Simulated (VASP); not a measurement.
Set up this calculation in VASP 6.6.1, as the native input.

```yaml
Task: single point
Functional: PBEsol
Potentials_or_basis: VASP PAW PBE potentials, release 64 (Pd, Ti_sv)
Cutoff: 520 eV
k_mesh: 11 × 11 × 11
Occupations: fermi-dirac, width 0.05 eV
Spin: no spin polarisation
Dipole_correction: no
Further_INCAR_settings: ALGO = Fast; EDIFF = 1e-06; NBANDS = 23
```

The structure of TiPd2 lies in POSCAR:

```
TiPd2
1.0
   -1.5146670256      1.6725999437      4.2372592917
    1.5146670256     -1.6725999437      4.2372592917
    1.5146670256      1.6725999437     -4.2372592917
Pd Ti
2 1
Direct
    0.3423438700      0.3423438700      0.0000000000
    0.6576561300      0.6576561300      0.0000000000
    0.0000000000      0.0000000000      0.0000000000
```

These files were run (other wordings do the same):

INCAR

```
SYSTEM = TiPd2
PREC = Accurate
ENCUT = 520
EDIFF = 1E-6
ISMEAR = -1
SIGMA = 0.05
LREAL = .False.
LASPH = .True.
NELM = 80
ALGO = Fast
ISIF = 2
LWAVE = .False.
LCHARG = .False.
GGA = PS
NBANDS = 23
```

KPOINTS

```
regular mesh
0
Gamma
  11 11 11
  0 0 0
```

Potentials or basis: VASP PAW PBE potentials, release 64 (Pd, Ti_sv).

Command:

```bash
$ cat potpaw_PBE.64/Pd/POTCAR potpaw_PBE.64/Ti_sv/POTCAR > POTCAR
$ mpirun -np 1 vasp_std > vasp.out
```

It gave:

| Quantity | Value |
| --- | --- |
| Pressure | 7.9 GPa |
| Largest force | 0.174 eV/Å |
| Band gap on the k mesh | zero (bands 16 and 17 overlap by 1.35 eV) |

Caveat: the cell stands under pressure; the PAW data sets were made with another functional, which shifts forces and pressure a little.

Wall time 16 min on 1 thread of Intel Xeon 8259CL, with other jobs on the host, peak memory 0.37 GiB.
